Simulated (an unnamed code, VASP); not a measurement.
# Cross-check of P4S6O3 (P2_1/m) between VASP and the unnamed code, part 2 of 3

Aim: how closely do two programs agree when they are given the same cell, functional and k mesh? Of the first pair: The structure shown is the start of the unnamed-code relaxation below; VASP solves that cell, so the two are compared at the walk's first step.

VASP 6.6.1 and the unnamed code.

So far: The structure; the unnamed code: relaxation, PBEsol.

## Step 3: VASP: single point, PBEsol, start cell, pair 1

Level of this step: PBEsol; plane waves and PAW (P, S, O) (VASP).

The same cell, functional, mesh and smearing now go to VASP, with its own data sets.

Lines of VASP's logs that name or quote its potential files are left out.

INCAR reads:

```
SYSTEM = P4S6O3
PREC = Accurate
ENCUT = 520
EDIFF = 1E-06
NELM = 120
ISMEAR = -1
SIGMA = 0.01
LREAL = .FALSE.
ALGO = Normal
GGA = PS
NBANDS = 92
LORBIT = 11
LWAVE = .FALSE.
LCHARG = .FALSE.
ISIF = 2
LASPH = .TRUE.
GGA_COMPAT = .FALSE.
EFERMI = MIDGAP
KPAR = 4
```

POSCAR reads:

```
P4S6O3
1.0
    6.6800840000      0.0000000000      0.0000000000
    0.0000000000     12.4593700000      0.0000000000
   -1.8241250000      0.0000000000      7.0878310000
P S O
8 12 6
Direct
    0.1800863671      0.8683456708      0.8186709023
    0.2047412247      0.2500000000      0.0398133787
    0.8199136329      0.3683456708      0.1813290977
    0.8199136329      0.1316543292      0.1813290977
    0.1800863671      0.6316543292      0.8186709023
    0.7026715872      0.2500000000      0.8222587418
    0.7952587752      0.7500000000      0.9601866212
    0.2973284128      0.7500000000      0.1777412582
    0.2889168339      0.9800443361      0.7004173068
    0.7110831660      0.4800443361      0.2995826933
    0.7110831660      0.0199556639      0.2995826933
    0.2889168339      0.5199556639      0.7004173068
    0.5175097961      0.7500000000      0.3953229133
    0.4824902038      0.2500000000      0.6046770867
    0.8708796156      0.8861784344      0.8149770360
    0.8708796156      0.6138215656      0.8149770360
    0.1291203844      0.1138215656      0.1850229641
    0.9926095879      0.2500000000      0.7694803953
    0.0073904121      0.7500000000      0.2305196047
    0.1291203844      0.3861784344      0.1850229641
    0.2980661964      0.6501123251      0.0374800133
    0.8016809754      0.2500000000      0.2665131265
    0.2980661964      0.8498876749      0.0374800133
    0.7019338036      0.3498876749      0.9625199867
    0.7019338036      0.1501123251      0.9625199867
    0.1983190246      0.7500000000      0.7334868735
```

KPOINTS reads:

```
Automatic mesh
0
Gamma
4 3 4
0 0 0
```

PAW data sets: P, S and O (PBE family, release 64).

Command:

```
$ mpirun -np 4 vasp_std
```

Numbers of over 12 decimals in the logs are rounded to 6 here.

The log of the run:

```text
[banner, memory and clock lines left out]
running    4 mpi-ranks, on    1 nodes
 distrk:  each k-point on    1 cores,    4 groups
 distr:  one band on    1 cores,    1 groups

 POSCAR found type information on POSCAR P S O
 POSCAR found :  3 types and      26 ions
|                                                                             |
|               ----> ADVICE to this user running VASP <----                  |
|                                                                             |
|     You have a (more or less) 'large supercell' and for larger cells it     |
|     might be more efficient to use real-space projection operators.         |
|     Therefore, try LREAL= Auto in the INCAR file.                           |
|     Mind: For very accurate calculation, you might also keep the            |
|     reciprocal projection scheme (i.e. LREAL=.FALSE.).                      |
|                                                                             |

|                                                                             |
|               ----> ADVICE to this user running VASP <----                  |
|                                                                             |
|     You enforced a specific xc type in the INCAR file but a different       |
|     [... a line on the potential file left out ...]
|     I HOPE YOU KNOW WHAT YOU ARE DOING!                                     |
|                                                                             |

 LDA part: xc-table for (Slater+PW92), standard interpolation
 POSCAR, INCAR and KPOINTS ok, starting setup
 FFT: planning ... GRIDC
 FFT: planning ... GRID_SOFT
 FFT: planning ... GRID
 WAVECAR not read
 entering main loop
       N       E                     dE             d eps       ncg     rms          rms(c)
DAV:   1     0.101322978886E+04    0.10132E+04   -0.65700E+04  3680   0.139E+03
DAV:   2    -0.534913979256E+02   -0.10667E+04   -0.10389E+04  4704   0.277E+02
DAV:   3    -0.156315578559E+03   -0.10282E+03   -0.10212E+03  4296   0.958E+01
DAV:   4    -0.159078185888E+03   -0.27626E+01   -0.27479E+01  4712   0.167E+01
DAV:   5    -0.159162636312E+03   -0.84450E-01   -0.84319E-01  4536   0.279E+00    0.479E+01
DAV:   6    -0.150071777075E+03    0.90909E+01   -0.32690E+01  4312   0.195E+01    0.286E+01
DAV:   7    -0.149849822875E+03    0.22195E+00   -0.60687E+00  4232   0.728E+00    0.816E+00
DAV:   8    -0.149800316760E+03    0.49506E-01   -0.62856E-01  4472   0.305E+00    0.572E+00
DAV:   9    -0.149801048878E+03   -0.73212E-03   -0.10874E-01  4200   0.111E+00    0.155E+00
DAV:  10    -0.149798015545E+03    0.30333E-02   -0.15263E-02  4300   0.363E-01    0.556E-01
DAV:  11    -0.149798493061E+03   -0.47752E-03   -0.59167E-03  4688   0.268E-01    0.328E-01
DAV:  12    -0.149798412677E+03    0.80384E-04   -0.10599E-03  4160   0.106E-01    0.181E-01
DAV:  13    -0.149798469458E+03   -0.56782E-04   -0.14596E-04  4536   0.368E-02    0.475E-02
DAV:  14    -0.149798483491E+03   -0.14032E-04   -0.10785E-05  4344   0.109E-02    0.316E-02
DAV:  15    -0.149798489187E+03   -0.56963E-05   -0.90057E-06  4136   0.993E-03    0.623E-03
DAV:  16    -0.149798489960E+03   -0.77352E-06   -0.18887E-06  2768   0.525E-03
   1 F= -.14979849E+03 E0= -.14979849E+03  d E =0.000000E+00
```

Hardware: 4 MPI ranks of Intel Xeon Platinum 8259CL at 2.50GHz (Skylake/Cascade Lake), shared host.

From OUTCAR (step 3):

```text
ion  position               nearest neighbor table
   1  0.180  0.868  0.819-  23 1.62  26 1.62   9 1.88  15 2.07   8 2.94   5 2.95
   2  0.205  0.250  0.040-  18 2.13  17 2.13  20 2.13
   3  0.820  0.368  0.181-  24 1.62  22 1.62  10 1.88  20 2.07   6 2.94   4 2.95
   4  0.820  0.132  0.181-  25 1.62  22 1.62  11 1.88  17 2.07   6 2.94   3 2.95
   5  0.180  0.632  0.819-  21 1.62  26 1.62  12 1.88  16 2.07   8 2.94   1 2.95
   6  0.703  0.250  0.822-  24 1.61  25 1.61  14 1.88  18 2.07   3 2.94   4 2.94
   7  0.795  0.750  0.960-  19 2.13  16 2.13  15 2.13
   8  0.297  0.750  0.178-  21 1.61  23 1.61  13 1.88  19 2.07   1 2.94   5 2.94
   9  0.289  0.980  0.700-   1 1.88
  10  0.711  0.480  0.300-   3 1.88
  11  0.711  0.020  0.300-   4 1.88
  12  0.289  0.520  0.700-   5 1.88
  13  0.518  0.750  0.395-   8 1.88
  14  0.482  0.250  0.605-   6 1.88
  15  0.871  0.886  0.815-   1 2.07   7 2.13
  16  0.871  0.614  0.815-   5 2.07   7 2.13
  17  0.129  0.114  0.185-   4 2.07   2 2.13
  18  0.993  0.250  0.769-   6 2.07   2 2.13
  19  0.007  0.750  0.231-   8 2.07   7 2.13
  20  0.129  0.386  0.185-   3 2.07   2 2.13
  21  0.298  0.650  0.037-   8 1.61   5 1.62
  22  0.802  0.250  0.267-   3 1.62   4 1.62
  23  0.298  0.850  0.037-   8 1.61   1 1.62
  24  0.702  0.350  0.963-   6 1.61   3 1.62
  25  0.702  0.150  0.963-   6 1.61   4 1.62
  26  0.198  0.750  0.733-   1 1.62   5 1.62

  LATTYP: Found a simple monoclinic cell.
 ALAT       =     6.6800840000
 B/A-ratio  =     1.8651516957
 C/A-ratio  =     1.0956144219
 COS(beta)  =    -0.2492383867

 Subroutine GETGRP returns: Found  4 space group operations
 (whereof  2 operations were pure point group operations)

The static configuration has the point symmetry S_2 .
 The point group associated with its full space group is C_2h.

 Found     20 irreducible k-points:

   k-points           NKPTS =     20   k-points in BZ     NKDIM =     20   number of bands    NBANDS=     92

   dimension x,y,z NGX =    50 NGY =   96 NGZ =   54
   dimension x,y,z NGXF=   100 NGYF=  192 NGZF=  108

   ENCUT  =  520.0 eV  38.22 Ry    6.18 a.u.  12.42 23.17 13.61*2*pi/ulx,y,z

   NELECT =     148.0000    total number of electrons

 k-points in reciprocal lattice and weights: Automatic mesh
   0.00000000  0.00000000  0.00000000       0.021
   0.25000000  0.00000000  0.00000000       0.042
   0.50000000  0.00000000  0.00000000       0.021
   0.00000000  0.33333333  0.00000000       0.042
   0.25000000  0.33333333  0.00000000       0.083
   0.50000000  0.33333333  0.00000000       0.042
   0.00000000  0.00000000  0.25000000       0.042
   0.25000000  0.00000000  0.25000000       0.042
   0.50000000  0.00000000  0.25000000       0.042
[...]
0.25000000  0.33333333  0.50000000       0.083
   0.50000000  0.33333333  0.50000000       0.042

 average (electrostatic) potential at core
       1 -88.9206       2 -87.4694       3 -88.9206       4 -88.9206       5 -88.9206
       6 -88.9456       7 -87.4694       8 -88.9456       9 -88.7170      10 -88.7170
      11 -88.7170      12 -88.7170      13 -88.7588      14 -88.7588      15 -89.9414
      16 -89.9414      17 -89.9414      18 -89.9348      19 -89.9348      20 -89.9414
      21 -75.2976      22 -75.2900      23 -75.2976      24 -75.2976      25 -75.2976
      26 -75.2900

 E-fermi :   2.6193

 k-point     1 :       0.0000    0.0000    0.0000
  band No.  band energies     occupation
    ...
     70       0.8150      2.00000
     71       0.8363      2.00000
     72       0.8718      2.00000
     73       0.8767      2.00000
     74       0.9078      2.00000
     75       4.2946      0.00000
     76       4.4193      0.00000
     77       4.5400      0.00000
     78       4.5755      0.00000
     79       4.6678      0.00000
    ...

 k-point     2 :       0.2500    0.0000    0.0000
  band No.  band energies     occupation
    ...
     70       0.7716      2.00000
     71       0.8169      2.00000
     72       0.8671      2.00000
     73       0.8728      2.00000
     74       0.9368      2.00000
     75       4.3164      0.00000
     76       4.4911      0.00000
     77       4.5871      0.00000
     78       4.5963      0.00000
     79       4.7481      0.00000
    ...

 k-point     3 :       0.5000    0.0000    0.0000
  band No.  band energies     occupation
    ...
     70       0.6324      2.00000
     71       0.6927      2.00000
     72       0.8991      2.00000
     73       0.9361      2.00000
     74       0.9964      2.00000
     75       4.3799      0.00000
     76       4.4491      0.00000
     77       4.6477      0.00000
     78       4.7646      0.00000
     79       4.7764      0.00000
    ...

  Total        2.1576548      5.0963550      5.3397930      0.0000000      0.0000000      0.1636268
  in kB        5.8600483     13.8413643     14.5025256      0.0000000      0.0000000      0.4443996
  external PRESSURE =      11.4013127 kB  Pullay stress =       0.0000000 kB

  energy-cutoff  :      520.00
  volume of cell :      589.92
      direct lattice vectors                 reciprocal lattice vectors
     6.680084000  0.000000000  0.000000000     0.149698716  0.000000000  0.038526479
     0.000000000 12.459370000  0.000000000     0.000000000  0.080260880  0.000000000
    -1.824125000  0.000000000  7.087831000     0.000000000  0.000000000  0.141086885

 POSITION                                       TOTAL-FORCE (eV/Angst)
 -----------------------------------------------------------------------------------
     -0.29037     10.81904      5.80260        -0.262741      0.080874     -0.044651
      1.29506      3.11484      0.28219         0.042751     -0.000000     -0.024155
      5.14633      4.58936      1.28523         0.262741      0.080874      0.044651
      5.14633      1.64033      1.28523         0.262741     -0.080874      0.044651
     -0.29037      7.87001      5.80260        -0.262741     -0.080874     -0.044651
      3.19400      3.11484      5.82803         0.292411     -0.000000     -0.068772
      3.56089      9.34453      6.80564        -0.042751     -0.000000      0.024155
      1.66196      9.34453      1.25980        -0.292411     -0.000000      0.068772
      0.65234     12.21073      4.96444         0.171127      0.265551     -0.159471
      4.20362      5.98105      2.12339        -0.171127      0.265551      0.159471
      4.20362      0.24864      2.12339        -0.171127     -0.265551      0.159471
      0.65234      6.47832      4.96444         0.171127     -0.265551     -0.159471
      2.73589      9.34453      2.80198         0.250712     -0.000000      0.317365
      2.12007      3.11484      4.28585        -0.250712     -0.000000     -0.317365
      4.33093     11.04123      5.77642        -0.073996      0.065662     -0.033026
      4.33093      7.64783      5.77642        -0.073996     -0.065662     -0.033026
      0.52503      1.41814      1.31141         0.073996     -0.065662      0.033026
      5.22709      3.11484      5.45395         0.081180     -0.000000     -0.076382
     -0.37113      9.34453      1.63388        -0.081180     -0.000000      0.076382
      0.52503      4.81154      1.31141         0.073996      0.065662      0.033026
      1.92274      8.09999      0.26565         0.172214     -0.288922      0.156618
      4.86914      3.11484      1.88900        -0.158171     -0.000000      0.322412
      1.92274     10.58907      0.26565         0.172214      0.288922      0.156618
      2.93322      4.35938      6.82218        -0.172214      0.288922     -0.156618
      2.93322      1.87030      6.82218        -0.172214     -0.288922     -0.156618
     -0.01318      9.34453      5.19883         0.158171     -0.000000     -0.322412
 -----------------------------------------------------------------------------------
    total drift:                                0.000002      0.000000     -0.000002

  FREE ENERGIE OF THE ION-ELECTRON SYSTEM (eV)
  ---------------------------------------------------
  free  energy   TOTEN  =      -149.7984899604 eV

  energy  without entropy=     -149.7984899604  energy(sigma->0) =     -149.79848996

 total charge
# of ion       s       p       d       tot
------------------------------------------
    1        0.949   1.415   0.000   2.364
    2        1.086   1.304   0.000   2.390
    3        0.949   1.415   0.000   2.364
    4        0.949   1.415   0.000   2.364
    5        0.949   1.415   0.000   2.364
    6        0.948   1.418   0.000   2.366
    7        1.086   1.304   0.000   2.390
    8        0.948   1.418   0.000   2.366
    9        1.358   2.382   0.000   3.739
   10        1.358   2.382   0.000   3.739
   11        1.358   2.382   0.000   3.739
   12        1.358   2.382   0.000   3.739
   13        1.356   2.388   0.000   3.744
   14        1.356   2.388   0.000   3.744
   15        1.359   2.342   0.000   3.700
   16        1.359   2.342   0.000   3.700
   17        1.359   2.342   0.000   3.700
   18        1.359   2.340   0.000   3.700
   19        1.359   2.340   0.000   3.700
   20        1.359   2.342   0.000   3.700
   21        1.570   3.613   0.000   5.183
   22        1.569   3.611   0.000   5.180
   23        1.570   3.613   0.000   5.183
   24        1.570   3.613   0.000   5.183
   25        1.570   3.613   0.000   5.183
   26        1.569   3.611   0.000   5.180
--------------------------------------------------
tot         33.576  61.128   0.000  94.704

[... 3 further parts left out ...]
```

The run ends at a pressure of 1.14 GPa, with forces up to 0.40 eV/Å.

## Step 4: Side by side

Known differences besides the potentials themselves: the cutoff is 420 eV in the unnamed code and 520 eV in VASP; the unnamed code makes its cores anew for this functional, VASP keeps those of its PBE data sets. Total energies have different zeros and are not compared.

Forces on 10 of the 26 atoms, those with the largest forces and the largest differences (eV/Å; atoms numbered as in POSCAR):

```tsv
atom	unnamed code x, y, z	VASP x, y, z
P1	-0.285, -0.047, 0.029	-0.263, 0.081, -0.045
P6	0.327, 0.000, 0.079	0.292, 0.000, -0.069
P8	-0.327, 0.000, -0.079	-0.292, 0.000, 0.069
S9	0.218, 0.344, -0.207	0.171, 0.266, -0.159
S10	-0.218, 0.344, 0.207	-0.171, 0.266, 0.159
S11	-0.218, -0.344, 0.207	-0.171, -0.266, 0.159
S12	0.218, -0.344, -0.207	0.171, -0.266, -0.159
S13	0.306, 0.000, 0.406	0.251, 0.000, 0.317
S14	-0.306, 0.000, -0.406	-0.251, 0.000, -0.317
O24	-0.189, 0.324, -0.177	-0.172, 0.289, -0.157
```

The forces differ by 54 meV/Å r.m.s., which is 32.4 % of the r.m.s. force of 0.168 eV/Å (both taken over all components).

## Step 5: unnamed code: relaxation, PBEsol

This run makes the geometry at which the two programs are then compared. The cell compared in this pair holds 593.95 Å³, against 589.92 Å³ for the pair before.

The structure compared here is the end of the unnamed-code relaxation.

This is the run of step 2 again, met here at its other cell.

[end of part 2 of 3]

[Lines on the potential files, build, host, timing and source positions are cut from VASP's logs without a mark.]

[Logs are printed without paths, hosts, clocks, repeated set-up lines and the standing remarks that a program may print on its own settings, such as how far it seeks lower states.]

[Hosts, paths, dates, database ids (printed as entryN), source tags and the programs' standing remarks are cut or masked in the printed files.]

[VASP runs that did not converge can be left out without a line of their own.]
